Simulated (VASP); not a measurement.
# SrNiO2 (Cmcm) in VASP: single point with r2SCAN+U

Aim: the single point of SrNiO2 with r2SCAN+U.

Program: VASP 6.6.1. These are calculated values, not measurements. Logs are shortened: lines on timing, memory, paths and dates and some standing lists are left out, and cuts for length are marked.

## 1. The cell of the first run

The structure is orthorhombic, space group Cmcm (No. 63). Conventional cell: a = 3.561 Å, b = 16.272 Å, c = 3.894 Å, α = 90.00°, β = 90.00°, γ = 90.00°. Within 3.2 Å of Sr (site symmetry m2m) lie 7 O at 2.44 to 2.65 Å and 4 Ni at 3.17 Å. Ni (site symmetry m2m) has 4 O at 1.89 to 1.95 Å within 2.5 Å. Within 2.7 Å of O (site symmetry m2m) lie 3 Ni at 1.89 to 1.95 Å and 2 Sr at 2.57 Å and 2 O at 2.64 Å. Within 2.7 Å of O (site symmetry m2m) lie 1 Ni at 1.95 Å and 5 Sr at 2.44 to 2.65 Å.

## 2. Single point, r2SCAN+U, collinear spin, ferromagnetic start

POSCAR reads:

```
SrNiO2
1.0
    1.7806921100      8.1361866200      0.0000000000
    1.7806921100     -8.1361866200      0.0000000000
    0.0000000000      0.0000000000     -3.8935546500
Sr Ni O
2 2 4
Direct
    0.3310000000      0.6690000000      0.7500000000
    0.6690000000      0.3310000000      0.2500000000
    0.0610000000      0.9390000000      0.7500000000
    0.9390000000      0.0610000000      0.2500000000
    0.9450000000      0.0550000000      0.7500000000
    0.0550000000      0.9450000000      0.2500000000
    0.1810000000      0.8190000000      0.7500000000
    0.8190000000      0.1810000000      0.2500000000
```

INCAR.step1 reads:

```
SYSTEM = SrNiO2
PREC = Accurate
ENCUT = 520
ISMEAR = -1
SIGMA = 0.1
LREAL = .False.
LASPH = .True.
NELM = 150
ISPIN = 2
MAGMOM = 0 0 1.84 1.84 0.15 0.15 0.08 0.08
LMAXMIX = 4
LDAU = .True.
LDAUTYPE = 2
LDAUL = -1 2 -1
LDAUU = 0 5.45 0
LDAUJ = 0 0 0
NBANDS = 46
GGA = PE
ALGO = Normal
EDIFF = 1E-4
LWAVE = .True.
LCHARG = .False.
```

INCAR.step2 reads:

```
SYSTEM = SrNiO2
PREC = Accurate
ENCUT = 520
EDIFF = 1E-7
ISMEAR = -1
SIGMA = 0.1
LREAL = .False.
LASPH = .True.
NELM = 150
ALGO = Normal
ISIF = 2
LWAVE = .False.
LCHARG = .True.
ISPIN = 2
MAGMOM = 0 0 1.84 1.84 0.15 0.15 0.08 0.08
LORBIT = 11
LMAXMIX = 4
LDAU = .True.
LDAUTYPE = 2
LDAUL = -1 2 -1
LDAUU = 0 5.45 0
LDAUJ = 0 0 0
LDAUPRINT = 1
METAGGA = R2SCAN
LMIXTAU = .True.
LELF = .True.
LVHAR = .True.
NBANDS = 46
ISTART = 1
```

KPOINTS reads:

```
Automatic mesh
0
Gamma
  5 5 5
  0 0 0
```

Potentials or basis: VASP PAW PBE potentials, release 64 (Sr_sv, Ni, O).

Command:

```sh
cat potpaw_PBE.64/Sr_sv/POTCAR potpaw_PBE.64/Ni/POTCAR potpaw_PBE.64/O/POTCAR > POTCAR
cp INCAR.step1 INCAR
mpirun -np 1 vasp_std > vasp.out
cp INCAR.step2 INCAR
mpirun -np 1 vasp_std > vasp.out
```

OUTCAR:

```text
SYSTEM = SrNiO2
   PREC = Accurate
   ENCUT = 520
   EDIFF = 1E-7
   ISMEAR = -1
   LREAL = .False.
   LASPH = .True.
   NELM = 150
   ISIF = 2
   ISPIN = 2
   LORBIT = 11
   METAGGA = R2SCAN
   ISTART = 1

 ion  position               nearest neighbor table
   1  0.331  0.669  0.750-   7 2.44   5 2.57   5 2.57   8 2.65   8 2.65   8 2.65   8 2.65   4 3.17
                             4 3.17   4 3.17   4 3.17   2 3.73   2 3.73   2 3.73   2 3.73
   2  0.669  0.331  0.250-   8 2.44   6 2.57   6 2.57   7 2.65   7 2.65   7 2.65   7 2.65   3 3.17
                             3 3.17   3 3.17   3 3.17   1 3.73   1 3.73   1 3.73   1 3.73
   3  0.061  0.939  0.750-   5 1.89   6 1.95   6 1.95   7 1.95   4 2.78   4 2.78   2 3.17   2 3.17
                             2 3.17   2 3.17
   4  0.939  0.061  0.250-   6 1.89   5 1.95   5 1.95   8 1.95   3 2.78   3 2.78   1 3.17   1 3.17
                             1 3.17   1 3.17
   5  0.945  0.055  0.750-   3 1.89   4 1.95   4 1.95   1 2.57   1 2.57
   6  0.055  0.945  0.250-   4 1.89   3 1.95   3 1.95   2 2.57   2 2.57
   7  0.181  0.819  0.750-   3 1.95   1 2.44   2 2.65   2 2.65   2 2.65   2 2.65
   8  0.819  0.181  0.250-   4 1.95   2 2.44   1 2.65   1 2.65   1 2.65   1 2.65

  LATTYP: Found a base centered orthorhombic cell.
 ALAT       =     3.5613842200
 B/A-ratio  =     4.5691147696
 C/A-ratio  =     1.0932700348

  Lattice vectors:

 A1 = (   1.7806921100,   8.1361866200,   0.0000000000)
 A2 = (   1.7806921100,  -8.1361866200,   0.0000000000)
 A3 = (   0.0000000000,   0.0000000000,  -3.8935546500)

Analysis of symmetry for initial positions (statically):
=====================================================================
 Subroutine PRICEL returns:
 Original cell was already a primitive cell.

 Routine SETGRP: Setting up the symmetry group for a
 base centered orthorhombic supercell.

 Subroutine GETGRP returns: Found  8 space group operations
 (whereof  4 operations were pure point group operations)
 out of a pool of  8 trial point group operations.

The static configuration has the point symmetry C_2h.
 The point group associated with its full space group is D_2h.

Analysis of symmetry for dynamics (positions and initial velocities):
=====================================================================
 Subroutine PRICEL returns:
 Original cell was already a primitive cell.

 Routine SETGRP: Setting up the symmetry group for a
 base centered orthorhombic supercell.

 Subroutine GETGRP returns: Found  8 space group operations
 (whereof  4 operations were pure point group operations)
 out of a pool of  8 trial point group operations.

The dynamic configuration has the point symmetry C_2h.
 The point group associated with its full space group is D_2h.

Analysis of structural, dynamic, and magnetic symmetry:
=====================================================================
 Subroutine PRICEL returns:
 Original cell was already a primitive cell.

 Routine SETGRP: Setting up the symmetry group for a
 base centered orthorhombic supercell.

 Subroutine GETGRP returns: Found  8 space group operations
 (whereof  4 operations were pure point group operations)
 out of a pool of  8 trial point group operations.

The overall configuration has the point symmetry C_2h.
 The point group associated with its full space group is D_2h.

 Subroutine INISYM returns: Found  8 space group operations
 (whereof  4 operations are pure point group operations),
 and found     1 'primitive' translations

----------------------------------------------------------------------------------------

                                     Primitive cell

  volume of cell :     112.8200

  direct lattice vectors                    reciprocal lattice vectors
     1.780692110  8.136186620  0.000000000     0.280789698  0.061453851  0.000000000
     1.780692110 -8.136186620  0.000000000     0.280789698 -0.061453851  0.000000000
     0.000000000  0.000000000 -3.893554650     0.000000000  0.000000000 -0.256834715

  length of vectors
     8.328769243  8.328769243  3.893554650     0.287435959  0.287435959  0.256834715
[... 146 lines left out ...]

spin component  2

  0.9711 -0.0000  0.0000  0.0000  0.0000
 -0.0000  0.9900 -0.0000  0.0000  0.0000
  0.0000 -0.0000  0.5594 -0.0000 -0.3592
  0.0000  0.0000 -0.0000  0.7232 -0.0000
  0.0000  0.0000 -0.3592 -0.0000  0.5853

 occupancies and eigenvectors

  o =  0.2129  v =  0.0000  0.0000  0.0000  0.0000  0.0000  0.0000  0.0000  0.7197  0.0000  0.6942      0.0000  0.0000  0.0000  0.0000  0.0000  0.0000  0.0000  0.0000  0.0000  0.0000
  o =  0.7232  v =  0.0000  0.0000  0.0000  0.0000  0.0000  0.0000  0.0000  0.0000 -1.0000 -0.0000      0.0000  0.0000  0.0000  0.0000  0.0000  0.0000  0.0000  0.0000  0.0000  0.0000
  o =  0.7497  v =  0.0000  0.0000  0.9454  0.0000  0.3259  0.0000  0.0000  0.0000  0.0000  0.0000      0.0000  0.0000  0.0000  0.0000  0.0000  0.0000  0.0000  0.0000  0.0000  0.0000
  o =  0.9318  v =  0.0000  0.0000  0.0000  0.0000  0.0000  0.0000  0.0000  0.6942  0.0000 -0.7197      0.0000  0.0000  0.0000  0.0000  0.0000  0.0000  0.0000  0.0000  0.0000  0.0000
  o =  0.9428  v =  0.0000 -0.0000  0.3259 -0.0000 -0.9454  0.0000  0.0000  0.0000  0.0000  0.0000      0.0000  0.0000  0.0000  0.0000  0.0000  0.0000  0.0000  0.0000  0.0000  0.0000
  o =  0.9711  v =  0.0000  0.0000  0.0000  0.0000  0.0000  1.0000  0.0000  0.0000  0.0000  0.0000      0.0000  0.0000  0.0000  0.0000  0.0000  0.0000  0.0000  0.0000  0.0000  0.0000
  o =  0.9781  v =  0.0000 -0.0000  0.0000  1.0000 -0.0000  0.0000  0.0000  0.0000  0.0000  0.0000      0.0000  0.0000  0.0000  0.0000  0.0000  0.0000  0.0000  0.0000  0.0000  0.0000
  o =  0.9796  v =  1.0000  0.0000  0.0000  0.0000  0.0000  0.0000  0.0000  0.0000  0.0000  0.0000      0.0000  0.0000  0.0000  0.0000  0.0000  0.0000  0.0000  0.0000  0.0000  0.0000
  o =  0.9900  v =  0.0000  0.0000  0.0000  0.0000  0.0000  0.0000  1.0000 -0.0000  0.0000  0.0000      0.0000  0.0000  0.0000  0.0000  0.0000  0.0000  0.0000  0.0000  0.0000  0.0000
  o =  0.9902  v =  0.0000 -1.0000 -0.0000 -0.0000  0.0000  0.0000  0.0000  0.0000  0.0000  0.0000      0.0000  0.0000  0.0000  0.0000  0.0000  0.0000  0.0000  0.0000  0.0000  0.0000

atom =   4  type =  2  l = 2

 onsite density matrix

spin component  1

  0.9796  0.0000 -0.0000  0.0000 -0.0000
  0.0000  0.9902  0.0000 -0.0000  0.0000
 -0.0000  0.0000  0.7702  0.0000 -0.0595
  0.0000 -0.0000  0.0000  0.9781  0.0000
 -0.0000  0.0000 -0.0595  0.0000  0.9223

spin component  2

  0.9711 -0.0000  0.0000  0.0000  0.0000
 -0.0000  0.9900 -0.0000  0.0000  0.0000
  0.0000 -0.0000  0.5594 -0.0000 -0.3592
  0.0000  0.0000 -0.0000  0.7232 -0.0000
  0.0000  0.0000 -0.3592 -0.0000  0.5853

 occupancies and eigenvectors

  o =  0.2129  v =  0.0000  0.0000  0.0000  0.0000  0.0000  0.0000 -0.0000  0.7197  0.0000  0.6942      0.0000  0.0000  0.0000  0.0000  0.0000  0.0000  0.0000  0.0000  0.0000  0.0000
  o =  0.7232  v =  0.0000  0.0000  0.0000  0.0000  0.0000  0.0000  0.0000  0.0000  1.0000 -0.0000      0.0000  0.0000  0.0000  0.0000  0.0000  0.0000  0.0000  0.0000  0.0000  0.0000
  o =  0.7497  v =  0.0000 -0.0000  0.9454 -0.0000  0.3259  0.0000  0.0000  0.0000  0.0000  0.0000      0.0000  0.0000  0.0000  0.0000  0.0000  0.0000  0.0000  0.0000  0.0000  0.0000
  o =  0.9318  v =  0.0000  0.0000  0.0000  0.0000  0.0000  0.0000 -0.0000  0.6942 -0.0000 -0.7197      0.0000  0.0000  0.0000  0.0000  0.0000  0.0000  0.0000  0.0000  0.0000  0.0000
  o =  0.9428  v =  0.0000  0.0000  0.3259 -0.0000 -0.9454  0.0000  0.0000  0.0000  0.0000  0.0000      0.0000  0.0000  0.0000  0.0000  0.0000  0.0000  0.0000  0.0000  0.0000  0.0000
  o =  0.9711  v =  0.0000  0.0000  0.0000  0.0000  0.0000  1.0000  0.0000  0.0000  0.0000  0.0000      0.0000  0.0000  0.0000  0.0000  0.0000  0.0000  0.0000  0.0000  0.0000  0.0000
  o =  0.9781  v =  0.0000  0.0000  0.0000  1.0000 -0.0000  0.0000  0.0000  0.0000  0.0000  0.0000      0.0000  0.0000  0.0000  0.0000  0.0000  0.0000  0.0000  0.0000  0.0000  0.0000
  o =  0.9796  v =  1.0000  0.0000  0.0000  0.0000  0.0000  0.0000  0.0000  0.0000  0.0000  0.0000      0.0000  0.0000  0.0000  0.0000  0.0000  0.0000  0.0000  0.0000  0.0000  0.0000
  o =  0.9900  v =  0.0000  0.0000  0.0000  0.0000  0.0000  0.0000 -1.0000 -0.0000  0.0000  0.0000      0.0000  0.0000  0.0000  0.0000  0.0000  0.0000  0.0000  0.0000  0.0000  0.0000
  o =  0.9902  v =  0.0000 -1.0000 -0.0000  0.0000 -0.0000  0.0000  0.0000  0.0000  0.0000  0.0000      0.0000  0.0000  0.0000  0.0000  0.0000  0.0000  0.0000  0.0000  0.0000  0.0000

 number of electron      64.0000014 magnetization       1.3391064

 Free energy of the ion-electron system (eV)
  ---------------------------------------------------
  ext. energy  EPLUGINS =         0.00000000
  ---------------------------------------------------
  free energy    TOTEN  =       -89.22163722 eV

  energy without entropy =      -89.14898046  energy(sigma->0) =      -89.18530884

 E-fermi :   3.2856     XC(G=0): -11.0435

 val. band max:        3.2604467258   @ k =   0.0000   0.0000   0.2000
 cond. band min:       3.3492706715   @ k =   0.4000   0.2000   0.4000
 fundamental gap:      0.0888239457
 Fermi energy:         3.2856099884

 spin component 1

 k-point     1 :       0.0000    0.0000    0.0000
  band No.  band energies     occupation
      1     -31.3122      1.00000
      2     -31.2411      1.00000
      3     -16.5084      1.00000
      4     -15.8733      1.00000
      5     -14.7569      1.00000
      6     -14.4890      1.00000
[... 2249 lines left out ...]
     43      12.1073      0.00000
     44      12.2926      0.00000

 [... further k-points ...]

 [bands above 44 left out]

------------------------ aborting loop because EDIFF is reached ----------------------------------------

  FORCE on cell =-STRESS in cart. coord.  units (eV):
  Direction    XX          YY          ZZ          XY          YZ          ZX
  --------------------------------------------------------------------------------------
  -------------------------------------------------------------------------------------
  Total        0.7893249     -0.4540079     -6.3306711      0.0000000     -0.0000000      0.0000000
  in kB       11.2093482     -6.4474500    -89.9030301      0.0000000     -0.0000000      0.0000000
  external PRESSURE =     -28.3803773 kB  Pullay stress =       0.0000000 kB

 VOLUME and BASIS-vectors are now :
 -----------------------------------------------------------------------------
  energy-cutoff  :      520.00
  volume of cell :      112.82
      direct lattice vectors                 reciprocal lattice vectors
     1.780692110  8.136186620  0.000000000     0.280789698  0.061453851  0.000000000
     1.780692110 -8.136186620  0.000000000     0.280789698 -0.061453851  0.000000000
     0.000000000  0.000000000 -3.893554650     0.000000000  0.000000000 -0.256834715

 POSITION                                       TOTAL-FORCE (eV/Angst)
 -----------------------------------------------------------------------------------
      1.78069     -2.75003     -2.92017         0.000000      0.045114     -0.000000
      1.78069      2.75003     -0.97339         0.000000     -0.045114     -0.000000
      1.78069     -7.14357     -2.92017         0.000000      0.541695     -0.000000
      1.78069      7.14357     -0.97339         0.000000     -0.541695      0.000000
      1.78069      7.24121     -2.92017         0.000000      0.082018     -0.000000
      1.78069     -7.24121     -0.97339         0.000000     -0.082018     -0.000000
      1.78069     -5.19089     -2.92017         0.000000     -0.679196      0.000000
      1.78069      5.19089     -0.97339         0.000000      0.679196     -0.000000
 -----------------------------------------------------------------------------------
    total drift:                               -0.000000     -0.000000      0.000000

  FREE ENERGIE OF THE ION-ELECTRON SYSTEM (eV)
  ---------------------------------------------------
  free  energy   TOTEN  =       -89.2216372214 eV

  energy  without entropy=      -89.1489804626  energy(sigma->0) =      -89.18530884

 total charge

# of ion       s       p       d       tot
------------------------------------------
    1        2.009   5.897   0.229   8.135
    2        2.009   5.897   0.229   8.135
    3        0.412   0.477   8.439   9.328
    4        0.412   0.477   8.439   9.328
    5        1.565   3.451   0.000   5.016
    6        1.565   3.451   0.000   5.016
    7        1.557   3.450   0.000   5.007
    8        1.557   3.450   0.000   5.007
--------------------------------------------------
tot         11.086  26.549  17.335  54.970

 magnetization (x)

# of ion       s       p       d       tot
------------------------------------------
    1       -0.000  -0.001   0.000  -0.001
    2       -0.000  -0.001   0.000  -0.001
    3        0.016   0.005   0.812   0.833
    4        0.016   0.005   0.812   0.833
    5        0.005  -0.059   0.000  -0.054
    6        0.005  -0.059   0.000  -0.054
    7       -0.001  -0.077   0.000  -0.078
    8       -0.001  -0.077   0.000  -0.078
--------------------------------------------------
tot          0.040  -0.264   1.623   1.399
```

Wall time 37 min (1 thread of Intel Xeon 6975P-C (Granite Rapids), shared host); peak memory 0.61 GiB.

Results:

```
Free energy                                           : -89.2216 eV
Pressure                                              : -2.8 GPa
Largest force                                         : 0.679 eV/Å
Net moment                                            : 1.34 μB per cell
Site moments                                          : Sr -0.00; Ni +0.83; O -0.05, -0.08 (each value once) μB
Valence electrons inside the program's atomic spheres : Sr 8.13; Ni 9.33; O 5.02, 5.01 (each value once)
```

Forces in eV/Å, atoms in the order of the input:
```
Sr   0.000  0.045  0.000
Sr   0.000 -0.045  0.000
Ni   0.000  0.542  0.000
Ni   0.000 -0.542  0.000
O    0.000  0.082  0.000
O    0.000 -0.082  0.000
O    0.000 -0.679  0.000
O    0.000  0.679  0.000
```

Levels at points of the mesh, in eV from the Fermi level:
Spin up:
```csv
k point,band 31,band 32,band 33,band 34,band 35,band 36
"(0.00, 0.00, 0.00)",-1.24,-1.09,-1.08,-1.05,2.92,3.39
```
Spin down:
| k point | band 28 | band 29 | band 30 | band 31 | band 32 | band 33 | band 34 | band 35 | band 36 | band 37 |
| --- | --- | --- | --- | --- | --- | --- | --- | --- | --- | --- |
| (0.00, 0.00, 0.00) | -1.30 | -1.11 | -1.05 | -1.00 | -0.75 | 2.02 | 2.90 | 3.84 | 4.08 | 5.47 |

Eigenvalues of the final occupation matrices:
```
    site  spin  trace               eigenvalues
site 3 d     1   4.64  0.75 0.94 0.98 0.98 0.99
site 3 d     2   3.83  0.21 0.72 0.93 0.97 0.99
site 4 d     1   4.64  0.75 0.94 0.98 0.98 0.99
site 4 d     2   3.83  0.21 0.72 0.93 0.97 0.99
```

Caveat: the k points lie up to 0.36 Å⁻¹ apart; the PAW data sets were made with another functional, which shifts forces and pressure a little.
